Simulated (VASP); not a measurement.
## A VASP 6.6.1 single-point calculation on KCaF$_{3}$

INCAR

```
IBRION = -1
LWAVE = .FALSE.
NBANDS = 28
EDIFF = 1E-7
LCHARG = .FALSE.
NSW = 0
NELM = 120
PREC = Normal
ISIF = 2
SIGMA = 0.02
METAGGA = MBJ
LASPH = .TRUE.
ISMEAR = -1
LREAL = .TRUE.
ENCUT = 520
```

KPOINTS

```
KPOINTS created by Atomic Simulation Environment
0
Gamma
6 6 6
0 0 0
```

POSCAR

```
K  Ca F
 1.0000000000000000
     4.4160245713319313    0.0000000000000000    0.0000000000000000
     0.0000000000000000    4.4160245713319313    0.0000000000000000
     0.0000000000000000    0.0000000000000000    4.4160245713319313
 K   Ca  F
   1   1   3
Cartesian
  2.2080122856659656  2.2080122856659656  2.2080122856659656
 -0.0000000000000000 -0.0000000000000000  0.0000000000000000
  0.0000000000000000  2.2080122856659656  0.0000000000000000
  0.0000000000000000 -0.0000000000000000  2.2080122856659656
  2.2080122856659656  0.0000000000000000  0.0000000000000000
```

The recommended PBE PAW datasets give the neutral cell 40 valence electrons.

Command

```
mpirun -np 1 vasp_std
```

OSZICAR

```
N       E                     dE             d eps       ncg     rms          rms(c)
DAV:   1     0.511873749284E+03    0.51187E+03   -0.21123E+04  1120   0.138E+03
DAV:   2     0.143864495463E+03   -0.36801E+03   -0.35706E+03  1340   0.389E+02
DAV:   3     0.119613332120E+03   -0.24251E+02   -0.24128E+02  1736   0.985E+01
DAV:   4     0.118033432823E+03   -0.15799E+01   -0.15753E+01  1868   0.149E+01
DAV:   5     0.118020378023E+03   -0.13055E-01   -0.13054E-01  1548   0.146E+00    0.877E+00
DAV:   6     0.116377801588E+03   -0.16426E+01   -0.28419E+01  1472   0.474E+01    0.694E+00
DAV:   7     0.117516507916E+03    0.11387E+01   -0.31424E+00  1376   0.983E+00    0.401E+00
DAV:   8     0.120039224286E+03    0.25227E+01   -0.26643E+00  1696   0.103E+01    0.269E+00
DAV:   9     0.120138302837E+03    0.99079E-01   -0.19117E+00  1320   0.732E+00    0.211E+00
DAV:  10     0.122998005958E+03    0.28597E+01   -0.12240E+00  1424   0.670E+00    0.227E+00
...
DAV:  81     0.125166545093E+03    0.34927E-05    0.18663E-12   644   0.856E-06    0.394E-06
DAV:  82     0.125166547711E+03    0.26179E-05   -0.18190E-12   636   0.648E-06    0.316E-06
DAV:  83     0.125166549593E+03    0.18824E-05   -0.22049E-12   644   0.404E-06    0.307E-06
DAV:  84     0.125166551440E+03    0.18463E-05   -0.31911E-12   644   0.371E-06    0.278E-06
DAV:  85     0.125166552614E+03    0.11744E-05    0.22722E-12   644   0.324E-06    0.246E-06
DAV:  86     0.125166553739E+03    0.11253E-05    0.96748E-13   644   0.196E-06    0.148E-06
DAV:  87     0.125166554608E+03    0.86833E-06   -0.44121E-12   644   0.263E-06    0.777E-07
DAV:  88     0.125166554894E+03    0.28679E-06   -0.33547E-12   644   0.183E-06    0.465E-07
DAV:  89     0.125166554927E+03    0.32837E-07   -0.29039E-12   644   0.941E-07
   1 F= 0.12516655E+03 E0= 0.12516655E+03  d E =-.858337E-13
```

Standard output (part)

```
POSCAR found type information on POSCAR K CaF
 POSCAR found :  3 types and       5 ions
|     You have a (more or less) 'small supercell' and for smaller cells       |
|     it is recommended to use the reciprocal-space projection scheme!        |
|     The real-space optimization is not efficient for small cells and it     |
|     is also less accurate ...                                               |
|     Therefore, set LREAL=.FALSE. in the INCAR file.                         |
|     The real-space projection scheme for the treatment of the non-local     |
|     real-space optimization of all non-local projectors! BE WARNED that     |
|     a calculation using the real-space projection scheme together with      |
|     non-local projectors which were not real-space optimized (according     |
|     to the plane-wave cutoff used in this calculation) might give more      |
|     or less inaccurate results. I hope you know what you are doing.         |
 LDA part: xc-table for (None), standard interpolation
 POSCAR, INCAR and KPOINTS ok, starting setup
 WAVECAR not read
 entering main loop
```

It converged. Results: gap between bands v and c on the k mesh 10.52 eV; least direct gap on the k mesh 10.69 eV. Band v is the last that the valence electrons fill when counted band by band, and c is the next.

The MBJ potential has no energy functional, so only its levels carry meaning.

On sound settings PBE gives a gap of 6.33 eV on its mesh and a pressure of 2.4 GPa for the intended cell.

The run took about 3.6 min on one core of a shared host (Intel Xeon Platinum 8488C) and held 0.19 GiB at most.
